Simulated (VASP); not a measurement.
CaHI under changes of volume

One of the cells (21.682 Å³/atom); the others are scaled copies at fixed shape and fractional positions:

```xyz
6
Lattice="3.9319 0.0000 0.0000 0.0000 3.9319 0.0000 0.0000 0.0000 8.4145" Properties=species:S:1:pos:R:3 pbc="T T T"
I     1.9660    0.0000    2.6934
I     3.9319    1.9660    5.7212
Ca    1.9660    0.0000    7.2389
Ca    0.0000    1.9660    1.1756
H     1.9660    1.9660    0.0000
H     0.0000    0.0000    0.0000
```

```yaml
Program: VASP 6.6.1
Functional: LDA
Potentials_or_basis: VASP PAW LDA potentials, release 64 (I, Ca_sv, H)
Cutoff: 520 eV
k_mesh: 6 × 6 × 4
Occupations: gaussian, width 0.02 eV
Spin: no spin polarisation
```

| volume (Å³/atom) | energy over the lowest point (meV/atom) | pressure (GPa) | gap on the mesh (eV) | largest force (eV/Å) |
| --- | --- | --- | --- | --- |
| 20.814 | 4.49 | 1.7 | 2.71 | 0.125 |
| 21.248 | 1.03 | 0.8 | 2.73 | 0.059 |
| 21.682 | 0.00 | -0.1 | 2.75 | 0.002 |
| 22.115 | ? | ? | ? | ? |
| 22.549 | 4.26 | -1.5 | 2.78 | 0.114 |

Task: What does the run at 22.115 Å³/atom give?

Result: Energy over the lowest point 1.15 meV/atom; pressure -0.8 GPa; gap on the mesh 2.77 eV; largest force 0.060 eV/Å.

Worked out: A Birch-Murnaghan fit of order 2 (a polynomial in V^(-2/3)) to the other rows has its minimum at 21.66 Å³/atom with B0 = V·E''(V) = 40 GPa at fixed shape and positions, which overstates the stiffness. It gives 1.14 meV/atom at 22.115 Å³/atom, against the run's 1.15, and -dE/dV = -0.8 GPa, against -0.8. 

Energies are extrapolated to zero smearing.

Caveats: spin-orbit coupling is left out, which moves the levels of the heavy elements.

A mesh can miss the band edges.

Cost: 5 timed runs behind this (LDA equation of state; inputs of 6 atoms) took 34 to 36 s of wall time each (median 35 s), on 2 MPI ranks of Intel Xeon Platinum 8488C (Sapphire Rapids). Launch command: `mpirun -np 2 vasp_std > vasp.out`. The hosts were shared with other jobs.
